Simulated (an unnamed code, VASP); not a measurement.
**Cross-check of Ge (amorphous Ge) between VASP and the unnamed code**

One calculation is typed for both programs; each brings its own data sets. How far apart do they land? Of the first pair: The structure shown is the start of the unnamed-code relaxation below; VASP solves that cell, so the two are compared at the walk's first step.

Method: plane waves, with VASP 6.6.1 beside it; PBE, in the unnamed code.

**1. The starting structure**

The cell holds 83 atoms: 83 Ge. Its edges and angles: a = 12.343 Å, b = 12.343 Å, c = 12.343 Å, α = 90.0°, β = 90.0°, γ = 90.0°. As first built, before any earlier steps moved the atoms or strained the cell (in the runner's words): 83 atoms (83 Ge) placed at random at 5.32 g/cm^3, melted at 3500 K for 10 ps at fixed volume with the Tersoff potential (Tersoff, Phys. Rev. B 39, 5566 (1989)). Quenched from 3500 K to 300 K at 20 K/ps and fixed volume, annealed at 1000 K for 20 ps, held 5 ps.

**2. The unnamed code: relaxation, PBE**

The unnamed code runs on its PAW soft_1 files.

The two programs are compared at the cell with which this relaxation starts, whose forces are those of its first step.

Input file input.yaml:

```yaml
crystal:
  lattice:
    - [12.3432, 0.0, 0.0]
    - [0.0, 12.3432, 0.0]
    - [0.0, 0.0, 12.3432]
  atoms:
    - { symbol: Ge, position: [0.46952, 0.85535, 0.88402] }
    - { symbol: Ge, position: [0.59599, 0.50985, 0.96466] }
    - { symbol: Ge, position: [0.52304, 0.87575, 0.67657] }
    - { symbol: Ge, position: [0.91468, 0.86375, 0.09886] }
    - { symbol: Ge, position: [0.58712, 0.4116, 0.62377] }
    - { symbol: Ge, position: [0.73432, 0.88299, 0.75938] }
    - { symbol: Ge, position: [0.37902, 0.9828, 0.16138] }
    - { symbol: Ge, position: [0.27005, 0.05695, 0.47964] }
    - { symbol: Ge, position: [0.10166, 0.66274, 0.31224] }
    - { symbol: Ge, position: [0.36465, 0.32444, 0.08691] }
    - { symbol: Ge, position: [0.67516, 0.106, 0.57115] }
    - { symbol: Ge, position: [0.06702, 0.73243, 0.115] }
    - { symbol: Ge, position: [0.88918, 0.66134, 0.87671] }
    - { symbol: Ge, position: [0.92789, 0.50302, 0.6708] }
    - { symbol: Ge, position: [0.25408, 0.2483, 0.50239] }
    - { symbol: Ge, position: [0.55345, 0.2795, 0.13968] }
    - { symbol: Ge, position: [0.26871, 0.1389, 0.09164] }
    - { symbol: Ge, position: [0.8246, 0.18741, 0.04383] }
    - { symbol: Ge, position: [0.17753, 0.88611, 0.77778] }
    - { symbol: Ge, position: [0.40942, 0.49884, 0.00292] }
    - { symbol: Ge, position: [0.51437, 0.23325, 0.59938] }
    - { symbol: Ge, position: [0.82919, 0.13402, 0.46764] }
    - { symbol: Ge, position: [0.39733, 0.74887, 0.56358] }
    - { symbol: Ge, position: [0.74196, 0.26593, 0.35142] }
    - { symbol: Ge, position: [0.74674, 0.08842, 0.76766] }
    - { symbol: Ge, position: [0.40041, 0.81026, 0.37495] }
    - { symbol: Ge, position: [0.43454, 0.01781, 0.35846] }
    - { symbol: Ge, position: [0.27817, 0.58312, 0.88271] }
    - { symbol: Ge, position: [0.84664, 0.5073, 0.16208] }
    - { symbol: Ge, position: [0.38151, 0.65156, 0.14519] }
    - { symbol: Ge, position: [0.58437, 0.53172, 0.30858] }
    - { symbol: Ge, position: [0.32842, 0.98169, 0.66684] }
    - { symbol: Ge, position: [0.11234, 0.99881, 0.3576] }
    - { symbol: Ge, position: [0.85526, 0.5635, 0.49782] }
    - { symbol: Ge, position: [0.81538, 0.25476, 0.85022] }
    - { symbol: Ge, position: [0.12503, 0.32278, 0.84589] }
    - { symbol: Ge, position: [0.8295, 0.84979, 0.28769] }
    - { symbol: Ge, position: [0.66321, 0.80462, 0.39271] }
    - { symbol: Ge, position: [0.20261, 0.77618, 0.59228] }
    - { symbol: Ge, position: [0.06144, 0.52362, 0.46062] }
    - { symbol: Ge, position: [0.9613, 0.32168, 0.72524] }
    - { symbol: Ge, position: [0.65983, 0.45646, 0.14271] }
    - { symbol: Ge, position: [0.67, 0.826, 0.13962] }
    - { symbol: Ge, position: [0.60247, 0.70418, 0.893] }
    - { symbol: Ge, position: [0.89719, 0.6442, 0.30523] }
    - { symbol: Ge, position: [0.70196, 0.44647, 0.45644] }
    - { symbol: Ge, position: [0.05812, 0.29292, 0.24834] }
    - { symbol: Ge, position: [0.62199, 0.14141, 0.02804] }
    - { symbol: Ge, position: [0.93922, 0.05647, 0.70933] }
    - { symbol: Ge, position: [0.92193, 0.96551, 0.42456] }
    - { symbol: Ge, position: [0.53798, 0.71659, 0.26029] }
    - { symbol: Ge, position: [0.56462, 0.1929, 0.30775] }
    - { symbol: Ge, position: [0.86748, 0.31881, 0.1964] }
    - { symbol: Ge, position: [0.00587, 0.76515, 0.75418] }
    - { symbol: Ge, position: [0.97538, 0.04879, 0.0533] }
    - { symbol: Ge, position: [0.26176, 0.55194, 0.27409] }
    - { symbol: Ge, position: [0.76266, 0.54887, 0.76338] }
    - { symbol: Ge, position: [0.97235, 0.57397, 0.02273] }
    - { symbol: Ge, position: [0.26431, 0.31553, 0.69985] }
    - { symbol: Ge, position: [0.41073, 0.4805, 0.39726] }
    - { symbol: Ge, position: [0.43048, 0.29231, 0.42844] }
    - { symbol: Ge, position: [0.57284, 0.1889, 0.84553] }
    - { symbol: Ge, position: [0.61653, 0.6788, 0.67961] }
    - { symbol: Ge, position: [0.13759, 0.47605, 0.97678] }
    - { symbol: Ge, position: [0.22775, 0.15184, 0.89155] }
    - { symbol: Ge, position: [0.44813, 0.55768, 0.59195] }
    - { symbol: Ge, position: [0.25614, 0.80921, 0.10713] }
    - { symbol: Ge, position: [0.58067, 0.95425, 0.48822] }
    - { symbol: Ge, position: [0.28394, 0.79088, 0.90715] }
    - { symbol: Ge, position: [0.07534, 0.03843, 0.86348] }
    - { symbol: Ge, position: [0.2028, 0.8115, 0.39271] }
    - { symbol: Ge, position: [0.97689, 0.21786, 0.56298] }
    - { symbol: Ge, position: [0.085, 0.32764, 0.4331] }
    - { symbol: Ge, position: [0.54363, 0.95511, 0.04636] }
    - { symbol: Ge, position: [0.19594, 0.41445, 0.15358] }
    - { symbol: Ge, position: [0.28252, 0.51712, 0.69642] }
    - { symbol: Ge, position: [0.75813, 0.73311, 0.55141] }
    - { symbol: Ge, position: [0.38539, 0.16129, 0.75585] }
    - { symbol: Ge, position: [0.10698, 0.60761, 0.63936] }
    - { symbol: Ge, position: [0.65258, 0.38231, 0.82132] }
    - { symbol: Ge, position: [0.09847, 0.118, 0.19736] }
    - { symbol: Ge, position: [0.77756, 0.80706, 0.95183] }
    - { symbol: Ge, position: [0.89175, 0.87152, 0.62722] }
kpoints:
  mp_grid: { grid: [1, 1, 1] }
hamiltonian:
  xc: pbe
  pseudopotentials: { kind: paw, paw: { folder: soft_1 } }
scf:
  occupations: { method: fermi_dirac, width: 0.05 }
output:
  forces: true
relax:
  f_tol: 0.05
  max_steps: 120
```

On the command line:

```console
$ dft run input.yaml --threads 8 --pin off --max-ram 15872MiB --backend cpu --events-out ev --progress --plain --runs-dir out
```

Numbers of over 12 decimals in the logs are rounded to 6 here.

What it wrote:

```text
Engine: dft, aarch64-unknown-linux-gnu
Pseudopotentials: kind: paw
Pseudopotential: Ge, paw, valence charge 14, recommended cutoff 420 eV (normal), soft_1/Ge.paw
Functional definition: PBE
  parameter kappa = 0.804
  parameter beta = 0.066725
  exchange = pbe_x(kappa = kappa, mu = beta*pi^2/3)
  correlation = pbe_c(beta = beta)
Crystal: 83 atoms, lattice volume = 1880.543 Å³
Basis set: ecut = 420 eV, 36785 PW (Γ), exchange–correlation on 180×180×180 points (8 copies of the dense FFT grid, shifted against one another)
Bands: 698, of which v1, the nominal top of the filled ones, is band 581 counted from 1 (580 counted from 0)
Symmetry: 1 space group operations
Space group: P1 (ITA 1), of the structure as read, at distance tolerance 1.2e-4 Å
k-points: 1
Non-local potential: Ge, projectors of the file, l = 0: 2, l = 1: 2, l = 2: 3, l = 3: 1
PAW form: soft (Blöchl's): semilocal exchange-correlation on the pseudo side does not see the compensation charge
PAW one-centre angular grid: Ge, 590 points (default); XC on 64 Gauss nodes
Initial density: superposition of atomic densities (chi_scale 0.1, normalization cell)
Initial wavefunctions: pseudopotential atomic-orbital guess
Functional: x = pbe(κ = 0.804, μ = 0.219515), c = pbe(β = 0.066725)
SCF iter   1: F=—  HF=-356463.334333 eV  |F-HF|=—  |Δ(HF+E_count)|=         —  Δρ=2.99e-2  dr2=1.70e1  ethr=3.10e-3  ⟨swp⟩=6.0  Hψ=2502  notcnv=0
preconditioner: auto → LDOS  [metal: Δε(μ)=0.029 eV  Ē_g=22.092 eV  σ=0.050 eV  W_gap=0.15  n_scr=484 (ndim 8)  ℏωp=29.2 eV  f_vac=0.030  D(μ)=31.52/eV (n_scr^D=170)  β→1.0]
SCF iter   2: F=—  HF=-356461.832385 eV  |F-HF|=—  |Δ(HF+E_count)|=    1.50e0  Δρ=7.26e-3  dr2=2.02e0  ethr=1.46e-3  ⟨swp⟩=2.0  Hψ=923  notcnv=0  defer=90
SCF iter   3: F=—  HF=-356461.689910 eV  |F-HF|=—  |Δ(HF+E_count)|=   1.42e-1  Δρ=3.92e-3  dr2=6.92e-1  ethr=1.74e-4  ⟨swp⟩=4.0  Hψ=1238  notcnv=0  defer=90
SCF iter   4: F=—  HF=-356461.485407 eV  |F-HF|=—  |Δ(HF+E_count)|=   2.05e-1  Δρ=1.47e-3  dr2=1.08e-1  ethr=5.96e-5  ⟨swp⟩=2.0  Hψ=1214  notcnv=0  defer=90
SCF iter   5: F=—  HF=-356461.466159 eV  |F-HF|=—  |Δ(HF+E_count)|=   1.92e-2  Δρ=4.86e-4  dr2=7.73e-3  ethr=9.27e-6  ⟨swp⟩=2.0  Hψ=774  notcnv=0  defer=90
SCF iter   6: F=—  HF=-356461.465368 eV  |F-HF|=—  |Δ(HF+E_count)|=   7.91e-4  Δρ=1.09e-4  dr2=6.74e-4  ethr=6.65e-7  ⟨swp⟩=2.0  Hψ=1280  notcnv=0  defer=90
SCF iter   7: F=—  HF=-356461.465433 eV  |F-HF|=—  |Δ(HF+E_count)|=   6.50e-5  Δρ=4.20e-5  dr2=1.05e-4  ethr=5.80e-8  ⟨swp⟩=2.0  Hψ=1190  notcnv=0  defer=90
SCF iter   8: F=-356461.465418 eV  HF=-356461.465430 eV  |F-HF|=1.16e-5  |Δ(HF+E_count)|=   2.99e-6  Δρ=1.72e-5  dr2=1.79e-5  ethr=5.38e-9  ⟨swp⟩=2.0  Hψ=1904  notcnv=0
SCF 1 converged in 8 iterations: F = -356461.465418 eV  dr2 = 1.79e-5
  greatest PAW one-centre occupation: 0.998 electrons in one spin orbital (limit 2), on the Ge atom at site 62 (counted from 0), in its partial waves of l = 2
relax step   1: F+E_penalty+E_count = -356461.46541829 eV  Δ(F+E_penalty+E_count) = +0.000e0 eV  max|allowed force component| = 1.262e0 eV/Å  Δτ_max = 0.0000 Å  (8 SCF iters, dr2 threshold 6.25e-5 eV, accepted)
Initial density: handed on by an earlier stage of this run
Initial wavefunctions: those handed on with the density
iter 1 solved again at ethr=6.50e-5 eV; its pass at ethr=3.10e-3 eV (dr2=7.55e-1 eV) is discarded
SCF iter   1: F=—  HF=-356464.359111 eV  |F-HF|=—  |Δ(HF+E_count)|=         —  Δρ=8.27e-3  dr2=7.61e-1  ethr=6.50e-5  ⟨swp⟩=1.0  Hψ=2225  notcnv=0  defer=90
preconditioner: auto → LDOS  [metal: Δε(μ)=0.037 eV  Ē_g=22.239 eV  σ=0.050 eV  W_gap=0.19  n_scr=484 (ndim 8)  ℏωp=29.2 eV  f_vac=0.071  D(μ)=25.90/eV (n_scr^D=122)  β→1.0]
SCF iter   2: F=—  HF=-356464.364774 eV  |F-HF|=—  |Δ(HF+E_count)|=   5.66e-3  Δρ=2.33e-3  dr2=2.30e-1  ethr=6.50e-5  ⟨swp⟩=4.0  Hψ=1217  notcnv=0  defer=90
SCF iter   3: F=—  HF=-356464.316046 eV  |F-HF|=—  |Δ(HF+E_count)|=   4.87e-2  Δρ=7.88e-4  dr2=3.92e-2  ethr=1.98e-5  ⟨swp⟩=2.0  Hψ=1210  notcnv=0  defer=90
SCF iter   4: F=—  HF=-356464.308903 eV  |F-HF|=—  |Δ(HF+E_count)|=   7.14e-3  Δρ=1.95e-4  dr2=1.78e-3  ethr=3.37e-6  ⟨swp⟩=2.0  Hψ=890  notcnv=0  defer=90
SCF iter   5: F=—  HF=-356464.308598 eV  |F-HF|=—  |Δ(HF+E_count)|=   3.05e-4  Δρ=6.47e-5  dr2=1.92e-4  ethr=1.53e-7  ⟨swp⟩=2.0  Hψ=1190  notcnv=0  defer=90
SCF iter   6: F=-356464.308562 eV  HF=-356464.308574 eV  |F-HF|=1.23e-5  |Δ(HF+E_count)|=   2.42e-5  Δρ=2.06e-5  dr2=1.80e-5  ethr=8.57e-9  ⟨swp⟩=2.0  Hψ=1924  notcnv=0
SCF 2 converged in 6 iterations: F = -356464.308562 eV  dr2 = 1.80e-5
  greatest PAW one-centre occupation: 0.998 electrons in one spin orbital (limit 2), on the Ge atom at site 5 (counted from 0), in its partial waves of l = 2
[...]
atom  51  Ge     0.01363964    -0.01460754    -0.00386065
  atom  52  Ge    -0.01281389     0.01933715    -0.00792497
  atom  53  Ge    -0.00037591     0.00677118     0.00616183
  atom  54  Ge     0.00712665    -0.01512602     0.00721320
  atom  55  Ge    -0.00551923     0.00834805     0.00170349
  atom  56  Ge    -0.01260149    -0.00177633    -0.01781871
  atom  57  Ge     0.00083526    -0.00260602     0.02034720
  atom  58  Ge    -0.00468939    -0.00448841    -0.00767650
  atom  59  Ge    -0.00051235    -0.01064880    -0.00835412
  atom  60  Ge     0.01984696     0.00884896     0.00273185
  atom  61  Ge    -0.00481974    -0.00950221    -0.00890423
  atom  62  Ge    -0.00260303    -0.00760111     0.00897974
  atom  63  Ge    -0.00057157     0.01030544     0.00524062
  atom  64  Ge    -0.01803626    -0.01066098     0.00910690
  atom  65  Ge     0.00055571    -0.00625075    -0.00534187
  atom  66  Ge    -0.00010561    -0.00640325     0.00440717
  atom  67  Ge     0.00853881     0.00430874     0.00118579
  atom  68  Ge    -0.00287803    -0.03256254    -0.00518148
  atom  69  Ge    -0.00049746     0.00455555     0.00167381
  atom  70  Ge     0.00681905     0.00033597    -0.00293992
  atom  71  Ge     0.00151411     0.00123378     0.00537333
  atom  72  Ge    -0.00619445    -0.00393153    -0.00845231
  atom  73  Ge     0.00349328    -0.00781775    -0.00244436
  atom  74  Ge    -0.00963936     0.00380896    -0.00629752
  atom  75  Ge     0.01369682     0.01074293     0.01035012
  atom  76  Ge    -0.00693888     0.01083933    -0.00586520
  atom  77  Ge    -0.00082028    -0.00324342     0.00277940
  atom  78  Ge     0.01208913     0.01393219     0.00714581
  atom  79  Ge     0.00719176     0.00378117     0.00506438
  atom  80  Ge    -0.00255338     0.00708775     0.00068100
  atom  81  Ge     0.00620846    -0.01298236    -0.00428368
  atom  82  Ge    -0.01105060    -0.01015965    -0.01679790
  atom  83  Ge     0.00248974    -0.00425551    -0.01212456
  max |Σ_I F_I| component: 1.79e-5 eV/Å
--- Relaxed structure (33 steps of the walk, 33 accepted, 0 SCFs on fresh bases) ---
  F+E_penalty+E_count = -356466.48470705 eV   max|allowed force component| = 3.532e-2 eV/Å
  atoms:
    - { symbol: Ge, position: [0.494639, 0.864589, 0.877359] }
    - { symbol: Ge, position: [0.594942, 0.516354, 0.949717] }
    - { symbol: Ge, position: [0.466529, 0.910926, 0.677605] }
    - { symbol: Ge, position: [0.913609, 0.866770, 0.095804] }
    - { symbol: Ge, position: [0.576571, 0.367919, 0.614027] }
    - { symbol: Ge, position: [0.719157, 0.877705, 0.737337] }
    - { symbol: Ge, position: [0.363011, 0.975310, 0.158339] }
    - { symbol: Ge, position: [0.200709, 0.086339, 0.500450] }
    - { symbol: Ge, position: [0.046915, 0.683247, 0.304134] }
    - { symbol: Ge, position: [0.365690, 0.313664, 0.102018] }
    - { symbol: Ge, position: [0.688699, 0.183295, 0.599806] }
    - { symbol: Ge, position: [0.068060, 0.733803, 0.110889] }
    - { symbol: Ge, position: [0.885274, 0.649703, 0.854449] }
    - { symbol: Ge, position: [0.961895, 0.470004, 0.618452] }
    - { symbol: Ge, position: [0.248782, 0.280696, 0.509497] }
    - { symbol: Ge, position: [0.550999, 0.287849, 0.174684] }
    - { symbol: Ge, position: [0.282232, 0.132562, 0.064093] }
    - { symbol: Ge, position: [0.828639, 0.191329, 0.049260] }
    - { symbol: Ge, position: [0.156105, 0.852378, 0.789352] }
    - { symbol: Ge, position: [0.406557, 0.495875, 0.00526071] }
    - { symbol: Ge, position: [0.468351, 0.109023, 0.572853] }
    - { symbol: Ge, position: [0.846362, 0.147357, 0.476521] }
    - { symbol: Ge, position: [0.392728, 0.756550, 0.573871] }
    - { symbol: Ge, position: [0.755215, 0.273086, 0.352723] }
[...]
- { symbol: Ge, position: [0.310313, 0.525469, 0.696730] }
    - { symbol: Ge, position: [0.730232, 0.734306, 0.535258] }
    - { symbol: Ge, position: [0.409095, 0.179011, 0.766119] }
    - { symbol: Ge, position: [0.134958, 0.588158, 0.609706] }
    - { symbol: Ge, position: [0.666095, 0.384037, 0.812740] }
    - { symbol: Ge, position: [0.115739, 0.112042, 0.186513] }
    - { symbol: Ge, position: [0.799195, 0.821445, 0.926582] }
    - { symbol: Ge, position: [0.895458, 0.855834, 0.595864] }
```

Elapsed: 8.6 min, on 8 threads of Arm Neoverse V2, shared host; peak memory 3.2 GiB.

**3. VASP: single point, PBE, start cell, pair 1**

The same cell, functional, mesh and smearing now go to VASP, with its own data sets.

Lines of VASP's logs that name or quote its potential files are left out.

Input file INCAR:

```
SYSTEM = Ge
PREC = Accurate
ENCUT = 410
EDIFF = 1E-06
NELM = 120
ISMEAR = -1
SIGMA = 0.05
LREAL = Auto
ALGO = Normal
GGA = PE
NBANDS = 680
LORBIT = 11
LWAVE = .FALSE.
LCHARG = .FALSE.
ISIF = 2
LASPH = .TRUE.
GGA_COMPAT = .FALSE.
EFERMI = MIDGAP
NCORE = 2
```

Input file POSCAR:

```
Ge
1.0
   12.3432000000      0.0000000000      0.0000000000
    0.0000000000     12.3432000000      0.0000000000
    0.0000000000      0.0000000000     12.3432000000
Ge
83
Direct
    0.4695216800      0.8553535550      0.8840171106
    0.5959880744      0.5098515782      0.9646607039
    0.5230410266      0.8757534513      0.6765668546
    0.9146817681      0.8637468404      0.0988560503
    0.5871167931      0.4116031499      0.6237685527
    0.7343233521      0.8829882040      0.7593816838
    0.3790184069      0.9828002463      0.1613763044
    0.2700515263      0.0569463348      0.4796406118
    0.1016592132      0.6627373777      0.3122366971
    0.3646461209      0.3244377471      0.0869061508
    0.6751571716      0.1060016851      0.5711484866
    0.0670166569      0.7324275715      0.1150025925
    0.8891778469      0.6613438979      0.8767094433
    0.9278874198      0.5030219068      0.6707984963
    0.2540832199      0.2482986584      0.5023899799
    0.5534464320      0.2794980232      0.1396801478
    0.2687066563      0.1389023916      0.0916375008
    0.8245997796      0.1874068313      0.0438298010
    0.1775309482      0.8861073304      0.7777804783
    0.4094238123      0.4988414674      0.0029165857
    0.5143722860      0.2332539374      0.5993826560
    0.8291934020      0.1340171106      0.4676421025
    0.3973280835      0.7488738739      0.5635815672
    0.7419631862      0.2659277983      0.3514161644
    0.7467431460      0.0884211550      0.7676615464
    0.4004067017      0.8102599002      0.3749513902
    0.4345388554      0.0178073757      0.3584564781
    0.2781693564      0.5831226910      0.8827127487
    0.8466362045      0.5072995658      0.1620811459
    0.3815137080      0.6515571327      0.1451892540
    0.5843703416      0.5317178689      0.3085828634
    0.3284237475      0.9816903234      0.6668368008
    0.1123371573      0.9988090609      0.3575977056
    0.8552563355      0.5635005509      0.4978206624
    0.8153801283      0.2547637566      0.8502171236
    0.1250324065      0.3227769136      0.8458908549
    0.8295012639      0.8497877374      0.2876887679
    0.6632072720      0.8046211679      0.3927101562
    0.2026135848      0.7761763562      0.5922775293
    0.0614427377      0.5236162421      0.4606179921
    0.9612985287      0.3216831940      0.7252414285
    0.6598288936      0.4564618575      0.1427101562
    0.6699964353      0.8260013611      0.1396234364
    0.6024693759      0.7041771988      0.8930018148
    0.8971903558      0.6442008555      0.3052287899
    0.7019573530      0.4464725517      0.4564375527
    0.0581210707      0.2929224188      0.2483391665
    0.6219861948      0.1414138959      0.0280397304
    0.9392215957      0.0564683388      0.7093298334
    0.9219327241      0.9655113747      0.4245576512
    0.5379804265      0.7165888910      0.2602890660
    0.5646185754      0.1928997343      0.3077483959
    0.8674816903      0.3188071165      0.1963996370
    0.0058736794      0.7651500421      0.7541804394
    0.9753791561      0.0487879966      0.0533006028
    0.2617635621      0.5519395295      0.2740861365
    0.7626628427      0.5488690129      0.7633838875
    0.9723491477      0.5739678527      0.0227331648
    0.2643074729      0.3155259576      0.6998509301
    0.4107281742      0.4804993843      0.3972632705
    0.4304799404      0.2923066952      0.4284383304
    0.5728417266      0.1888975306      0.8455262817
    0.6165338000      0.6788029036      0.6796130663
    0.1375899281      0.4760515912      0.9767807376
    0.2277529328      0.1518406896      0.8915516236
    0.4481333852      0.5576835829      0.5919534643
    0.2561410331      0.8092066887      0.1071278113
    0.5806678981      0.9542501134      0.4882202346
    0.2839377147      0.7908808089      0.9071472552
    0.0753370277      0.0384260159      0.8634794867
    0.2027999222      0.8114994491      0.3927101562
    0.9768860587      0.2178608465      0.5629820468
    0.0850022685      0.3276378897      0.4330967658
    0.5436272604      0.9551088859      0.0463575086
    0.1959378443      0.4144468209      0.1535825394
    0.2825199300      0.5171187374      0.6964239419
    0.7581340333      0.7331081081      0.5514129237
    0.3853862856      0.1612871865      0.7558493746
    0.1069819820      0.6076139089      0.6393560827
    0.6525779376      0.3823076674      0.8213186208
    0.0984671722      0.1180001944      0.1973637306
    0.7775617344      0.8070597576      0.9518277270
    0.8917460626      0.8715163005      0.6272198457
```

Input file KPOINTS:

```
Automatic mesh
0
Gamma
1 1 1
0 0 0
```

The projector-augmented-wave data sets are Ge_d (PBE family, release 64).

On the command line:

```console
$ mpirun -np 8 vasp_gam
```

What it wrote:

```text
[banner, memory and clock lines left out]
running    8 mpi-ranks, on    1 nodes
[...]
LDA part: xc-table for (Slater+PW92), standard interpolation
 POSCAR, INCAR and KPOINTS ok, starting setup
[...]
entering main loop
       N       E                     dE             d eps       ncg     rms          rms(c)
DAV:   1     0.221113564074E+05    0.22111E+05   -0.40903E+05  1368   0.486E+03
DAV:   2     0.511870943183E+04   -0.16993E+05   -0.16388E+05  1360   0.108E+03
DAV:   3     0.661767237807E+03   -0.44569E+04   -0.42764E+04  1360   0.300E+02
DAV:   4    -0.258826735388E+03   -0.92059E+03   -0.84427E+03  1536   0.129E+02
[...]
DAV:  17    -0.352265303126E+03   -0.24820E-04   -0.21497E-04  2208   0.459E-02    0.380E-03
DAV:  18    -0.352265310660E+03   -0.75347E-05   -0.74364E-05  1416   0.292E-02    0.387E-03
DAV:  19    -0.352265310267E+03    0.39331E-06   -0.37958E-06  1128   0.233E-02
   1 F= -.35226531E+03 E0= -.35212450E+03  d E =-.281629E+00
```

From OUTCAR (step 3):

```text
  FREE ENERGIE OF THE ION-ELECTRON SYSTEM (eV)
  ---------------------------------------------------
  free  energy   TOTEN  =      -352.2653102669 eV

  energy  without entropy=     -351.9836810873  energy(sigma->0) =     -352.12449568
```

The run ends at a pressure of 3.60 GPa, with forces up to 1.5 eV/Å.

(Continued in part 2 of 2.)

[Lines on the potential files, build, host, timing and source positions are cut from VASP's logs without a mark.]

[Logs are printed without paths, hosts, clocks, repeated set-up lines and the standing remarks that a program may print on its own settings, such as how far it seeks lower states.]

[Hosts, paths, dates, database ids (printed as entryN), source tags and the programs' standing remarks are cut or masked in the printed files.]

[VASP runs that did not converge can be left out without a line of their own.]
